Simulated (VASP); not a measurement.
# NaMgF3 (Neighborite) (Pm-3m) in VASP: notebook

The runs below take NaMgF3 (Neighborite) through single point, with PBEsol.

All numbers are computed with VASP 6.6.1; they aren't measurements. Logs are shortened: lines on timing, memory, paths and dates and some standing lists are left out, and cuts for length are marked.

## 1. The cell of the first run

The structure is cubic, space group Pm-3m (No. 221). The conventional cell has a = 3.810 Å, b = 3.810 Å, c = 3.810 Å, α = 90.00°, β = 90.00°, γ = 90.00°. Na (site symmetry m-3m) has 12 F at 2.69 Å and 8 Mg at 3.30 Å within 3.6 Å. Within 2.5 Å of Mg (site symmetry m-3m) lie 6 F at 1.91 Å. Within 2.5 Å of F (site symmetry 4/mmm) lie 2 Mg at 1.91 Å.

## 2. Single point, PBEsol

INCAR reads:

```
SYSTEM = NaMgF3
PREC     = Accurate       ! precision mode
ENCUT    = 520            ! plane-wave cutoff, eV
EDIFF    = 1E-6           ! SCF threshold, eV
ISMEAR   = 0              ! smearing method
SIGMA    = 0.01           ! smearing width, eV
LREAL    = .FALSE.        ! projectors in reciprocal space
LASPH    = .TRUE.         ! aspherical terms in the spheres
NELM     = 60             ! most SCF steps
ALGO     = Normal         ! electronic algorithm
ISIF     = 2              ! what is computed and relaxed
LWAVE    = .FALSE.        ! write WAVECAR
LCHARG   = .FALSE.        ! write CHGCAR
GGA      = PS             ! functional
NBANDS   = 23             ! bands
```

KPOINTS reads:

```
regular mesh
0
G
  6 6 6
  0 0 0
```

POSCAR reads:

```
NaMgF3
1.0
    3.8102923910      0.0000000000      0.0000000000
    0.0000000000      3.8102923910      0.0000000000
    0.0000000000      0.0000000000      3.8102923910
Na Mg F
1 1 3
Direct
    0.0000000000      0.0000000000      0.0000000000
    0.5000000000      0.5000000000      0.5000000000
    0.5000000000      0.5000000000      0.0000000000
    0.0000000000      0.5000000000      0.5000000000
    0.5000000000      0.0000000000      0.5000000000
```

Potentials or basis: VASP PAW PBE potentials, release 64 (Na_pv, Mg, F).

Command:

```
$ cat potpaw_PBE.64/Na_pv/POTCAR potpaw_PBE.64/Mg/POTCAR potpaw_PBE.64/F/POTCAR > POTCAR
$ mpirun -np 1 vasp_std > vasp.out
```

OUTCAR:

```text
SYSTEM = NaMgF3
   PREC = Accurate
   ENCUT = 520
   EDIFF = 1E-6
   ISMEAR = 0
   LREAL = .FALSE.
   LASPH = .TRUE.
   NELM = 60
   ISIF = 2
   GGA = PS

 ion  position               nearest neighbor table
   1  0.000  0.000  0.000-
   2  0.500  0.500  0.500-   3 1.91   4 1.91   5 1.91   3 1.91   5 1.91   4 1.91
   3  0.500  0.500  0.000-   2 1.91   2 1.91
   4  0.000  0.500  0.500-   2 1.91   2 1.91
   5  0.500  0.000  0.500-   2 1.91   2 1.91

  LATTYP: Found a simple cubic cell.
 ALAT       =     3.8102923910

  Lattice vectors:

 A1 = (   3.8102923910,   0.0000000000,   0.0000000000)
 A2 = (   0.0000000000,   3.8102923910,   0.0000000000)
 A3 = (   0.0000000000,   0.0000000000,   3.8102923910)

Analysis of symmetry for initial positions (statically):
=====================================================================
 Subroutine PRICEL returns:
 Original cell was already a primitive cell.

 Routine SETGRP: Setting up the symmetry group for a
 simple cubic supercell.

 Subroutine GETGRP returns: Found 48 space group operations
 (whereof 48 operations were pure point group operations)
 out of a pool of 48 trial point group operations.

The static configuration has the point symmetry O_h .

Analysis of symmetry for dynamics (positions and initial velocities):
=====================================================================
 Subroutine PRICEL returns:
 Original cell was already a primitive cell.

 Routine SETGRP: Setting up the symmetry group for a
 simple cubic supercell.

 Subroutine GETGRP returns: Found 48 space group operations
 (whereof 48 operations were pure point group operations)
 out of a pool of 48 trial point group operations.

The dynamic configuration has the point symmetry O_h .

 Subroutine INISYM returns: Found 48 space group operations
 (whereof 48 operations are pure point group operations),
 and found     1 'primitive' translations

----------------------------------------------------------------------------------------

                                     Primitive cell

  volume of cell :      55.3191

  direct lattice vectors                    reciprocal lattice vectors
     3.810292391  0.000000000  0.000000000     0.262447051  0.000000000  0.000000000
     0.000000000  3.810292391  0.000000000     0.000000000  0.262447051  0.000000000
     0.000000000  0.000000000  3.810292391     0.000000000  0.000000000  0.262447051

  length of vectors
     3.810292391  3.810292391  3.810292391     0.262447051  0.262447051  0.262447051

  position of ions in fractional coordinates (direct lattice)
     0.000000000  0.000000000  0.000000000
     0.500000000  0.500000000  0.500000000
     0.500000000  0.500000000  0.000000000
     0.000000000  0.500000000  0.500000000
     0.500000000  0.000000000  0.500000000

  ion indices of the primitive-cell ions
   primitive index   ion index
                 1           1
                 2           2
                 3           3
                 4           4
                 5           5

----------------------------------------------------------------------------------------

 KPOINTS: regular mesh

Automatic generation of k-mesh.
 Grid dimensions read from file:
 generate k-points for:    6    6    6

 Generating k-lattice:

  Cartesian coordinates                     Fractional coordinates (reciprocal lattice)
     0.043741175  0.000000000  0.000000000     0.166666667  0.000000000  0.000000000
     0.000000000  0.043741175  0.000000000     0.000000000  0.166666667  0.000000000
     0.000000000  0.000000000  0.043741175     0.000000000  0.000000000  0.166666667

  Length of vectors
     0.043741175  0.043741175  0.043741175

  Shift w.r.t. Gamma in fractional coordinates (k-lattice)
     0.000000000  0.000000000  0.000000000

 Subroutine IBZKPT returns following result:
 ===========================================

 Found     20 irreducible k-points:

 Following reciprocal coordinates:
            Coordinates               Weight
  0.000000  0.000000  0.000000      1.000000
  0.166667  0.000000  0.000000      6.000000
  0.333333  0.000000  0.000000      6.000000
  0.500000  0.000000  0.000000      3.000000
  0.166667  0.166667  0.000000     12.000000
  0.333333  0.166667  0.000000     24.000000
[... 12 lines left out ...]
  0.500000  0.500000  0.333333      6.000000
  0.500000  0.500000  0.500000      1.000000
   k-points           NKPTS =     20   k-points in BZ     NKDIM =     20   number of bands    NBANDS=     23
   number of dos      NEDOS =    301   number of ions     NIONS =      5
   total plane-waves  NPLWV =  21952
   dimension x,y,z NGX =    28 NGY =   28 NGZ =   28
   dimension x,y,z NGXF=    56 NGYF=   56 NGZF=   56
   ions per type =               1   1   3
   NGX,Y,Z   is equivalent  to a cutoff of  12.22, 12.22, 12.22 a.u.
   NGXF,Y,Z  is equivalent  to a cutoff of  24.43, 24.43, 24.43 a.u.
 SYSTEM =  NaMgF3
   PREC   = accura    normal or accurate (medium, high low for compatibility)
   ISTART =      0    job   : 0-new  1-cont  2-samecut
   ICHARG =      2    charge: 1-file 2-atom 10-const
   ISPIN  =      1    spin polarized calculation?
   LNONCOLLINEAR =      F non collinear calculations
   LSORBIT =      F    spin-orbit coupling
   LASPH  =      T    aspherical Exc in radial PAW
   ENCUT  =  520.0 eV  38.22 Ry    6.18 a.u.   7.08  7.08  7.08*2*pi/ulx,y,z
   NELM   =     60;   NELMIN=  2; NELMDL= -5     # of ELM steps
   EDIFF  = 0.1E-05   stopping-criterion for ELM
   LREAL  =      F    real-space projection
   EDIFFG = 0.1E-04   stopping-criterion for IOM
   NSW    =      0    number of steps for IOM
   IBRION =     -1    ionic relax: 0-MD 1-quasi-New 2-CG
   NFREE  =      0    steps in history (QN), initial steepest desc. (CG)
   ISIF   =      2    stress and relaxation
   ISYM   =      2    0-nonsym 1-usesym 2-fastsym
   POTIM  = 0.5000    time-step for ionic-motion
   TEBEG  =    0.0;   TEEND  =   0.0 temperature during run
   PSTRESS=    0.0 pullay stress
   NELECT =      30.0000    total number of electrons
   NUPDOWN=      -1.0000    fix difference up-down
   EMIN   =  10.00;   EMAX   =-10.00  energy-range for DOS
   EFERMI =   0.00;   METHOD = LEGACY
   ISMEAR =     0;   SIGMA  =   0.01  broadening in eV -4-tet -1-fermi 0-gaus
   EFERMI_NEDOS =   21; number of points for ismear=-14 and -15
   IALGO  =     38    algorithm
   IMIX   =      4    mixing-type and parameters
     AMIX     =   0.40;   BMIX     =  1.00
     AMIX_MAG =   1.60;   BMIX_MAG =  1.00
  volume/ion in A,a.u.               =      11.06        74.66
  Fermi-wavevector in a.u.,A,eV,Ry     =   1.335028  2.522837 24.249650  1.782299
  Thomas-Fermi vector in A             =   2.463764
   LORBIT       =      0    0 simple, 1 ext, 2 COOP (PROOUT), +10 PAW based schemes
   GGA     = PS    functional components
   LHFCALC =     F    Hartree Fock is set to
   AEXX    =    0.0000 exact exchange contribution
   IVDW    =     0    specifies the selected vdW correction
   LEPSILON=     F    determine dielectric tensor
   LRPA    =     F    only Hartree local field effects (RPA)
 non-spin polarized calculation
 Gauss-broadening in eV      SIGMA  =   0.01
  energy-cutoff  :      520.00
  volume of cell :       55.32
 maximum number of plane-waves:      1503
   NGX = 15   NGY = 15   NGZ = 15

 number of electron      29.9999967 magnetization

 Free energy of the ion-electron system (eV)
  ---------------------------------------------------
  ext. energy  EPLUGINS =         0.00000000
  ---------------------------------------------------
  free energy    TOTEN  =       -24.93949336 eV

  energy without entropy =      -24.93949336  energy(sigma->0) =      -24.93949336

 E-fermi :  -1.0668     XC(G=0):  -9.8882

 val. band max:       -1.1486288254   @ k =   0.5000   0.5000   0.5000
 cond. band min:       5.1796475307   @ k =   0.0000   0.0000   0.0000
 fundamental gap:      6.3282763560
 Fermi energy:        -1.0667776615

 k-point     1 :       0.0000    0.0000    0.0000
  band No.  band energies     occupation
      1     -21.6815      2.00000
      2     -21.0160      2.00000
      3     -21.0160      2.00000
      4     -21.0160      2.00000
      5     -20.6975      2.00000
      6     -20.6975      2.00000
[... 15 lines left out ...]
     22      15.1807      0.00000
     23      15.3870      0.00000

 k-point     2 :       0.1667    0.0000    0.0000
  band No.  band energies     occupation
      1     -21.6473      2.00000
      2     -21.0197      2.00000
      3     -21.0153      2.00000
      4     -21.0153      2.00000
      5     -20.7150      2.00000
      6     -20.6935      2.00000
[... 15 lines left out ...]
     22      15.6393      0.00000
     23      15.8357      0.00000

 k-point     3 :       0.3333    0.0000    0.0000
  band No.  band energies     occupation
      1     -21.5783      2.00000
      2     -21.0141      2.00000
      3     -21.0141      2.00000
      4     -21.0049      2.00000
      5     -20.7735      2.00000
      6     -20.6877      2.00000
[... 15 lines left out ...]
     22      16.2420      0.00000
     23      16.2421      0.00000
[... 391 lines left out ...]
 k-point    19 :       0.5000    0.5000    0.3333
  band No.  band energies     occupation
      1     -21.1074      2.00000
      2     -21.1074      2.00000
      3     -21.0252      2.00000
      4     -20.9554      2.00000
      5     -20.8588      2.00000
      6     -20.8588      2.00000
[... 15 lines left out ...]
     22      13.8098      0.00000
     23      16.1051      0.00000

 k-point    20 :       0.5000    0.5000    0.5000
  band No.  band energies     occupation
      1     -21.0299      2.00000
      2     -21.0299      2.00000
      3     -21.0299      2.00000
      4     -20.9336      2.00000
      5     -20.9336      2.00000
      6     -20.9336      2.00000
[... 15 lines left out ...]
     22      12.6797      0.00000
     23      16.0130      0.00000

------------------------ aborting loop because EDIFF is reached ----------------------------------------

  FORCE on cell =-STRESS in cart. coord.  units (eV):
  Direction    XX          YY          ZZ          XY          YZ          ZX
  --------------------------------------------------------------------------------------
  -------------------------------------------------------------------------------------
  Total        2.0779584      2.0779584      2.0779584     -0.0000000      0.0000000     -0.0000000
  in kB       60.1828184     60.1828184     60.1828184     -0.0000000      0.0000000     -0.0000000
  external PRESSURE =      60.1828184 kB  Pullay stress =       0.0000000 kB

 VOLUME and BASIS-vectors are now :
 -----------------------------------------------------------------------------
  energy-cutoff  :      520.00
  volume of cell :       55.32
      direct lattice vectors                 reciprocal lattice vectors
     3.810292391  0.000000000  0.000000000     0.262447051  0.000000000  0.000000000
     0.000000000  3.810292391  0.000000000     0.000000000  0.262447051  0.000000000
     0.000000000  0.000000000  3.810292391     0.000000000  0.000000000  0.262447051

 POSITION                                       TOTAL-FORCE (eV/Angst)
 -----------------------------------------------------------------------------------
      0.00000      0.00000      0.00000         0.000000      0.000000      0.000000
      1.90515      1.90515      1.90515         0.000000      0.000000      0.000000
      1.90515      1.90515      0.00000         0.000000      0.000000      0.000000
      0.00000      1.90515      1.90515         0.000000      0.000000      0.000000
      1.90515      0.00000      1.90515         0.000000      0.000000      0.000000
 -----------------------------------------------------------------------------------
    total drift:                                0.000000      0.000000      0.000000

  FREE ENERGIE OF THE ION-ELECTRON SYSTEM (eV)
  ---------------------------------------------------
  free  energy   TOTEN  =       -24.9394933576 eV

  energy  without entropy=      -24.9394933576  energy(sigma->0) =      -24.93949336
```

Run time: 35 s. Hardware: 1 thread of Intel Xeon 8259CL, shared host; peak memory 0.17 GiB.

Results:

```yaml
Free_energy: -24.9395 eV
Pressure: 6.0 GPa
Band_gap_on_the_k_mesh: 6.33 eV, indirect (least direct gap 6.81 eV)
```

Caveat: the PAW data sets were made with another functional, which shifts forces and pressure a little.

[end of part 1 of 2]
